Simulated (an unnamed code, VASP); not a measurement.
**Cu3N: VASP beside the unnamed code**

Wanted: the spread between two codes on one cell, functional and k mesh.

Method: plane waves, with VASP 6.6.1 beside it; single point at PBEsol, in the unnamed code.

### 1. Set-up

Symmetry: Pm-3m, No. 221, cubic system. The conventional cell has a = 3.814 Å, b = 3.814 Å, c = 3.814 Å, α = 90.00°, β = 90.00°, γ = 90.00°. Cu has 2 N at 1.91 Å nearest. Nearest to N lie 6 Cu at 1.91 Å. Farther neighbours and most contacts between anions are not listed.

### 2. The unnamed code: single point, PBEsol

The unnamed code runs on its default PAW (the set named soft_2) files.

With cell and atoms fixed, the geometry can't cause a difference; cores, projectors, grids and the points listed under the comparison can.

input.yaml

```yaml
crystal:
  lattice:
    - [3.814, 0.0, 0.0]
    - [0.0, 3.814, 0.0]
    - [0.0, 0.0, 3.814]
  atoms:
    - { symbol: Cu, position: [0.0, 0.0, 0.5] }
    - { symbol: Cu, position: [0.0, 0.5, 0.0] }
    - { symbol: Cu, position: [0.5, 0.0, 0.0] }
    - { symbol: "N", position: [0.0, 0.0, 0.0] }
hamiltonian:
  xc: pbesol
  pseudopotentials: { kind: paw }
kpoints:
  mp_grid: { grid: [6, 6, 6] }
scf:
  occupations: { method: gaussian, width: 0.05 }
  n_extra_bands: 5
output:
  forces: true
  stress: true
  eigenvalues: true
```

Launch:

```sh
dft run input.yaml --threads 2 --pin off --max-ram 4608MiB --backend cpu --events-out ev --progress --plain --runs-dir out
```

Numbers of over 12 decimals in the logs are rounded to 6 here.

The program printed:

```text
scf.n_extra_bands = 5 over 31 filled bands (N_el = 62.0): the run solves 36 bands
Engine: dft, aarch64-unknown-linux-gnu
Pseudopotentials: kind: paw
Pseudopotential: Cu, paw, valence charge 19, recommended cutoff 420 eV (normal), Cu.paw
Pseudopotential: N, paw, valence charge 5, recommended cutoff 420 eV (normal), N.paw
Functional definition: PBEsol
  exchange = pbesol_x
  correlation = pbesol_c
Crystal: 4 atoms, lattice volume = 55.481 Å³
Basis set: ecut = 420 eV, 1045 PW (Γ), exchange–correlation on 54×54×54 points (8 copies of the dense FFT grid, shifted against one another)
Bands: 36, of which v1, the nominal top of the filled ones, is band 31 counted from 1 (30 counted from 0)
Symmetry: 48 space group operations
Space group: Pm-3m (ITA 221), of the structure as read, at distance tolerance 3.8e-5 Å
k-points: 20 of 216
Non-local potential: Cu, projectors of the file, l = 0: 3, l = 1: 2, l = 2: 3, l = 3: 1
Non-local potential: N, projectors of the file, l = 0: 2, l = 1: 2, l = 2: 1
PAW form: soft (Blöchl's): semilocal exchange-correlation on the pseudo side does not see the compensation charge
PAW frozen core: Cu, regenerated for the run's functional, and the local potential with it (the file was generated under x = pbe(κ = 0.804, μ = 0.219515), c = pbe(β = 0.066725))
PAW frozen core: N, regenerated for the run's functional, and the local potential with it (the file was generated under x = pbe(κ = 0.804, μ = 0.219515), c = pbe(β = 0.066725))
PAW one-centre angular grid: Cu, 590 points (default); XC on 64 Gauss nodes
PAW one-centre angular grid: N, 110 points (default); XC on 64 Gauss nodes
Initial density: superposition of atomic densities (neutral atoms: chi_scale 0, normalization atom), corrected by the library's trained network
Initial wavefunctions: pseudopotential atomic-orbital guess
Functional: x = pbesol(κ = 0.804, μ = 0.123457), c = pbesol(β = 0.046)
SCF iter   1: F=—  HF=-20143.647321 eV  |F-HF|=—  |Δ(HF+E_count)|=         —  Δρ=1.39e-2  dr2=7.26e-2  ethr=1.77e-3  ⟨swp⟩=6.0  Hψ=2474  notcnv=0
preconditioner: auto → Kerker (q_TF=auto, 2.779 Å⁻¹)  [metal: Δε(μ)=0.027 eV  Ē_g=8.334 eV  σ=0.050 eV  W_gap=0.30  n_scr=18 (ndim 8)  ℏωp=30.7 eV  f_vac=0.125  D(μ)=0.59/eV (n_scr^D=0)]
SCF iter   2: F=—  HF=-20143.637478 eV  |F-HF|=—  |Δ(HF+E_count)|=   9.84e-3  Δρ=7.93e-3  dr2=2.07e-2  ethr=1.17e-4  ⟨swp⟩=2.0  Hψ=1325  notcnv=0  defer=18
preconditioner: auto → Resta (q_TF=auto, 2.779 Å⁻¹)  ε∞=14.3  [insulator: Δε(μ)=0.165 eV  Ē_g=8.425 eV  σ=0.050 eV  W_gap=0.98  n_scr=18 (ndim 8)  ℏωp=30.7 eV  f_vac=0.123  D(μ)=0.04/eV (n_scr^D=0)  ε∞_Penn≈14.3]
SCF iter   3: F=—  HF=-20143.630570 eV  |F-HF|=—  |Δ(HF+E_count)|=   6.91e-3  Δρ=2.34e-3  dr2=2.49e-3  ethr=3.33e-5  ⟨swp⟩=2.2  Hψ=1201  notcnv=0  defer=18
SCF iter   4: F=—  HF=-20143.630172 eV  |F-HF|=—  |Δ(HF+E_count)|=   3.98e-4  Δρ=7.04e-4  dr2=3.29e-4  ethr=4.01e-6  ⟨swp⟩=2.4  Hψ=979  notcnv=0  defer=18
SCF iter   5: F=—  HF=-20143.630128 eV  |F-HF|=—  |Δ(HF+E_count)|=   4.38e-5  Δρ=2.78e-4  dr2=3.69e-5  ethr=5.31e-7  ⟨swp⟩=2.1  Hψ=937  notcnv=0  defer=18
SCF iter   6: F=—  HF=-20143.630148 eV  |F-HF|=—  |Δ(HF+E_count)|=   1.92e-5  Δρ=8.65e-5  dr2=5.42e-6  ethr=5.95e-8  ⟨swp⟩=2.0  Hψ=1055  notcnv=0  defer=18
SCF iter   7: F=—  HF=-20143.630147 eV  |F-HF|=—  |Δ(HF+E_count)|=   6.47e-7  Δρ=5.06e-5  dr2=1.47e-6  ethr=8.74e-9  ⟨swp⟩=1.1  Hψ=703  notcnv=0  defer=18
SCF iter   8: F=-20143.630147 eV  HF=-20143.630147 eV  |F-HF|=3.62e-8  |Δ(HF+E_count)|=   1.04e-8  Δρ=7.64e-6  dr2=5.42e-8  ethr=1.61e-10  ⟨swp⟩=6.8  Hψ=3143  notcnv=0
SCF 1 converged in 8 iterations: F = -20143.630147 eV  dr2 = 5.42e-8
  greatest PAW one-centre occupation: 1.000 electrons in one spin orbital (limit 2), on the Cu atom at site 2 (counted from 0), in its partial waves of l = 0
SCF converged after 8 iterations
Free energy (F): -20143.630147 eV
Harris-Foulkes:  -20143.630147 eV  (|F-HF|=3.62e-8)
Internal energy: -20143.630023 eV  (E = F + TS)
E sigma→0 (E₀):  -20143.630085 eV
Entropy (-TS):   -0.000124 eV (-0.031 meV/atom)
Fermi energy:    11.087516 eV
--- Per-component energies (eV) ---
  E_band       = -1395.223959
  E_kinetic    = 1027.352061
  E_local      = -15448.359159  (includes V_loc(G=0)·N_el)
  E_nonlocal   = 1232.280515
  E_hartree    = 6796.426333
  E_xc         = -322.412372
  E_vxc        = -416.663683  (∫ρ·V_xc dr)
  E_paw        = -5009.984550  (= ΣΔE_a)
  E_vpaw       = -1382.702977  (= ΣTr[D̂ρ^β])
  E_aug_tail   = 0.000865  (compensation charges beyond the density's cutoff)
  E_ewald      = -8419.580422
  E_core_change = 0.646705  (= ΣΔE_core)
  E_smearing   = -0.000124  (= −TS)
  E_closure    = 0.000000  (closes the sum)
  Σ components = -20143.630147   (vs F -20143.630147, Δ=0.00e0)
--- Forces (eV/Å), atoms counted from 1 ---
  atom   1  Cu     0.00000000    -0.00000000    -0.00000000
  atom   2  Cu     0.00000000    -0.00000000     0.00000000
  atom   3  Cu     0.00000000    -0.00000000     0.00000000
  atom   4  N     -0.00000000     0.00000000     0.00000000
  max |Σ_I F_I| component: 1.36e-28 eV/Å
--- Stress (GPa, compression-positive) ---
       -4.576040       0.000000       0.000000
       -0.000000      -4.576040       0.000000
        0.000000       0.000000      -4.576040
  P = ⅓ Tr σ = -4.5760 GPa (-45.760 kbar)
--- Band table (eV; the first three rows and the last of 20) ---
  k-point 0: bands = [... 27 lower, 9.2158, 9.2158, 9.2158, 9.2627, 12.0032, 16.2283, 16.2283, 17.5422, ... 1 higher]
  k-point 1: bands = [... 27 lower, 9.1938, 9.2159, 9.2913, 9.2913, 12.2888, 15.2123, 16.3962, 17.6712, ... 1 higher]
  k-point 2: bands = [... 27 lower, 9.0084, 9.2162, 9.4897, 9.4897, 12.5816, 14.4224, 16.9351, 17.9667, ... 1 higher]
  k-point 19: bands = [... 27 lower, 9.1767, 11.0197, 11.0197, 11.0197, 11.7479, 11.7479, 11.7479, 17.0732, ... 1 higher]
```

Elapsed: 1.5 s, on 2 threads of Arm Neoverse V1, shared host; peak memory 0.29 GiB.

In the SCF lines HF is the Harris–Foulkes energy and dr2 the Hartree energy of the density residual, in eV; the loop may stop once dr2 is under the threshold and the program's other checks hold. Hψ counts applications of the Hamiltonian.

The run ends at a pressure of -4.58 GPa.

### 3. VASP: single point, PBEsol

The same cell, functional, mesh and smearing now go to VASP, with its own data sets and cutoff.

Lines of VASP's logs that name or quote its potential files are left out.

INCAR

```
SYSTEM = Cu3N
PREC = Accurate
ENCUT = 520
EDIFF = 1E-05
NELM = 100
ISMEAR = 0
SIGMA = 0.05
LREAL = .FALSE.
ALGO = Normal
GGA = PS
NBANDS = 25
LASPH = .TRUE.
LORBIT = 11
LWAVE = .FALSE.
LCHARG = .FALSE.
KPAR = 4
```

POSCAR

```
Cu3N
1.0
    3.8140000000      0.0000000000      0.0000000000
    0.0000000000      3.8140000000      0.0000000000
    0.0000000000      0.0000000000      3.8140000000
Cu N
3 1
Direct
    0.0000000000      0.0000000000      0.5000000000
    0.0000000000      0.5000000000      0.0000000000
    0.5000000000      0.0000000000      0.0000000000
    0.0000000000      0.0000000000      0.0000000000
```

KPOINTS

```
Automatic mesh
0
Gamma
6 6 6
0 0 0
```

Potentials, in the order of the species: Cu and N (PBE family, release 64).

Launch:

```sh
mpirun -np 4 vasp_std
```

The program printed:

```text
[banner, memory and clock lines left out]
running    4 mpi-ranks, on    1 nodes
 distrk:  each k-point on    1 cores,    4 groups
 distr:  one band on    1 cores,    1 groups

 POSCAR found type information on POSCAR CuN
 POSCAR found :  2 types and       4 ions
|                                                                             |
|               ----> ADVICE to this user running VASP <----                  |
|                                                                             |
|     You enforced a specific xc type in the INCAR file but a different       |
|     [... a line on the potential file left out ...]
|     I HOPE YOU KNOW WHAT YOU ARE DOING!                                     |
|                                                                             |

 LDA part: xc-table for (Slater+PW92), standard interpolation
 POSCAR, INCAR and KPOINTS ok, starting setup
 FFT: planning ... GRIDC
 FFT: planning ... GRID_SOFT
 FFT: planning ... GRID
 WAVECAR not read
 entering main loop
       N       E                     dE             d eps       ncg     rms          rms(c)
DAV:   1     0.291474221735E+03    0.29147E+03   -0.17617E+04  1000   0.238E+03
DAV:   2     0.900028414164E+01   -0.28247E+03   -0.27150E+03  1001   0.387E+02
DAV:   3    -0.240780956766E+02   -0.33078E+02   -0.31927E+02  1414   0.165E+02
DAV:   4    -0.252322383224E+02   -0.11541E+01   -0.11478E+01  1429   0.331E+01
DAV:   5    -0.252409601744E+02   -0.87219E-02   -0.87149E-02  1434   0.297E+00    0.166E+01
DAV:   6    -0.232980301732E+02    0.19429E+01   -0.48801E+01  1304   0.156E+02    0.111E+01
DAV:   7    -0.204137844823E+02    0.28842E+01   -0.11709E+01  1207   0.859E+01    0.256E+00
DAV:   8    -0.204355473694E+02   -0.21763E-01   -0.86815E-01  1411   0.783E+00    0.138E+00
DAV:   9    -0.204078829330E+02    0.27664E-01   -0.43391E-02  1259   0.292E+00    0.399E-01
DAV:  10    -0.204060367184E+02    0.18462E-02   -0.16853E-02  1342   0.234E+00    0.156E-01
DAV:  11    -0.204056927575E+02    0.34396E-03   -0.29079E-03  1559   0.890E-01    0.675E-02
DAV:  12    -0.204055756952E+02    0.11706E-03   -0.49037E-04  1480   0.239E-01    0.231E-02
DAV:  13    -0.204055817492E+02   -0.60540E-05   -0.75501E-05  1058   0.797E-02
   1 F= -.20405582E+02 E0= -.20405547E+02  d E =-.699288E-04
```

Hardware: 4 MPI ranks of AMD EPYC 7R43 (Zen 3), shared host.

Parts of OUTCAR (step 3):

```text
ion  position               nearest neighbor table
   1  0.000  0.000  0.500-   4 1.91   4 1.91   2 2.70   2 2.70   3 2.70   3 2.70   2 2.70   2 2.70
                             3 2.70   3 2.70
   2  0.000  0.500  0.000-   4 1.91   4 1.91   1 2.70   1 2.70   1 2.70   3 2.70   3 2.70   1 2.70
                             3 2.70   3 2.70
   3  0.500  0.000  0.000-   4 1.91   4 1.91   1 2.70   1 2.70   2 2.70   1 2.70   2 2.70   2 2.70
                             1 2.70   2 2.70
   4  0.000  0.000  0.000-   1 1.91   2 1.91   3 1.91   1 1.91   2 1.91   3 1.91

  LATTYP: Found a simple cubic cell.
 ALAT       =     3.8140000000

 Subroutine GETGRP returns: Found 48 space group operations
 (whereof 48 operations were pure point group operations)

The static configuration has the point symmetry O_h .

 Found     20 irreducible k-points:

   k-points           NKPTS =     20   k-points in BZ     NKDIM =     20   number of bands    NBANDS=     25

   dimension x,y,z NGX =    28 NGY =   28 NGZ =   28
   dimension x,y,z NGXF=    56 NGYF=   56 NGZF=   56

   ENCUT  =  520.0 eV  38.22 Ry    6.18 a.u.   7.09  7.09  7.09*2*pi/ulx,y,z

   NELECT =      38.0000    total number of electrons

 k-points in reciprocal lattice and weights: Automatic mesh
   0.00000000  0.00000000  0.00000000       0.005
   0.16666667  0.00000000  0.00000000       0.028
   0.33333333  0.00000000  0.00000000       0.028
   0.50000000  0.00000000  0.00000000       0.014
   0.16666667  0.16666667  0.00000000       0.056
   0.33333333  0.16666667  0.00000000       0.111
   0.50000000  0.16666667  0.00000000       0.056
   0.33333333  0.33333333  0.00000000       0.056
   0.50000000  0.33333333  0.00000000       0.056
[...]
0.50000000  0.50000000  0.33333333       0.028
   0.50000000  0.50000000  0.50000000       0.005

 average (electrostatic) potential at core
       1 -66.2557       2 -66.2557       3 -66.2557       4 -65.0780

 E-fermi :   4.8377

 k-point     1 :       0.0000    0.0000    0.0000
  band No.  band energies     occupation
    ...
     15       2.4177      2.00000
     16       2.9458      2.00000
     17       2.9458      2.00000
     18       2.9458      2.00000
     19       2.9818      2.00000
     20       5.7439      0.00000
     21      10.0015      0.00000
     22      10.0015      0.00000
     23      11.3208      0.00000
     24      11.3208      0.00000
    ...

 k-point     2 :       0.1667    0.0000    0.0000
  band No.  band energies     occupation
    ...
     15       2.4861      2.00000
     16       2.9138      2.00000
     17       2.9459      2.00000
     18       3.0240      2.00000
     19       3.0240      2.00000
     20       6.0328      0.00000
     21       8.9818      0.00000
     22      10.1712      0.00000
     23      11.4483      0.00000
     24      11.4483      0.00000
    ...

 k-point     3 :       0.3333    0.0000    0.0000
  band No.  band energies     occupation
    ...
     15       2.4446      2.00000
     16       2.7309      2.00000
     17       2.9462      2.00000
     18       3.2291      2.00000
     19       3.2291      2.00000
     20       6.3363      0.00000
     21       8.1784      0.00000
     22      10.7154      0.00000
     23      11.7377      0.00000
     24      11.7377      0.00000
    ...

  Total       -1.4237719     -1.4237719     -1.4237719      0.0000000      0.0000000     -0.0000000
  in kB      -41.1158171    -41.1158171    -41.1158171      0.0000000      0.0000000     -0.0000000
  external PRESSURE =     -41.1158171 kB  Pullay stress =       0.0000000 kB

  energy-cutoff  :      520.00
  volume of cell :       55.48
      direct lattice vectors                 reciprocal lattice vectors
     3.814000000  0.000000000  0.000000000     0.262191924  0.000000000  0.000000000
     0.000000000  3.814000000  0.000000000     0.000000000  0.262191924  0.000000000
     0.000000000  0.000000000  3.814000000     0.000000000  0.000000000  0.262191924

 POSITION                                       TOTAL-FORCE (eV/Angst)
 -----------------------------------------------------------------------------------
      0.00000      0.00000      1.90700         0.000000      0.000000      0.000000
      0.00000      1.90700      0.00000         0.000000      0.000000      0.000000
      1.90700      0.00000      0.00000         0.000000      0.000000      0.000000
      0.00000      0.00000      0.00000         0.000000      0.000000      0.000000
 -----------------------------------------------------------------------------------
    total drift:                                0.000000      0.000000     -0.000000

  FREE ENERGIE OF THE ION-ELECTRON SYSTEM (eV)
  ---------------------------------------------------
  free  energy   TOTEN  =       -20.4055817492 eV

  energy  without entropy=      -20.4055118204  energy(sigma->0) =      -20.40554678

 total charge
# of ion       s       p       d       tot
------------------------------------------
    1        0.427   0.384   9.222  10.032
    2        0.427   0.384   9.222  10.032
    3        0.427   0.384   9.222  10.032
    4        1.195   2.506   0.000   3.701
--------------------------------------------------
tot          2.475   3.658  27.665  33.798

[... 3 further parts left out ...]
```

This run has no spin polarisation, although Cu can carry a moment.

### 4. Differences

Known differences besides the PAW data sets themselves: the data sets hold 62 valence electrons in the unnamed code (default PAW (the set named soft_2) files) and 38 in VASP; the cutoff is 420 eV in the unnamed code and 520 eV in VASP; the unnamed code makes its cores anew for this functional, VASP keeps those of its PBE data sets. Total energies have different zeros and are not compared.

Compared:

| quantity | unnamed code | VASP | difference |
| --- | --- | --- | --- |
| pressure (GPa) | -4.58 | -4.11 | -0.46 |
| gap on the k mesh (eV) | 0.136 | 0.155 | -0.020 |

The unnamed code's pressure holds a Pulay correction of 0.25 GPa; VASP's holds none.

### 5. Outcome

| Item | Value |
| --- | --- |
| difference in gap on the k mesh (single point, PBEsol) | -0.020 eV |

**Reading.** The difference in gap on the k mesh is -0.020 eV (single point, PBEsol), within the 0.08 eV picked in this series as the mark of a large difference. How closely two codes agree says nothing of how well the functional describes the real material.

[Lines on the potential files, build, host, timing and source positions are cut from VASP's logs without a mark.]

[Logs are printed without paths, hosts, clocks, repeated set-up lines and the standing remarks that a program may print on its own settings, such as how far it seeks lower states.]

[Hosts, paths, dates, database ids (printed as entryN), source tags and the programs' standing remarks are cut or masked in the printed files.]
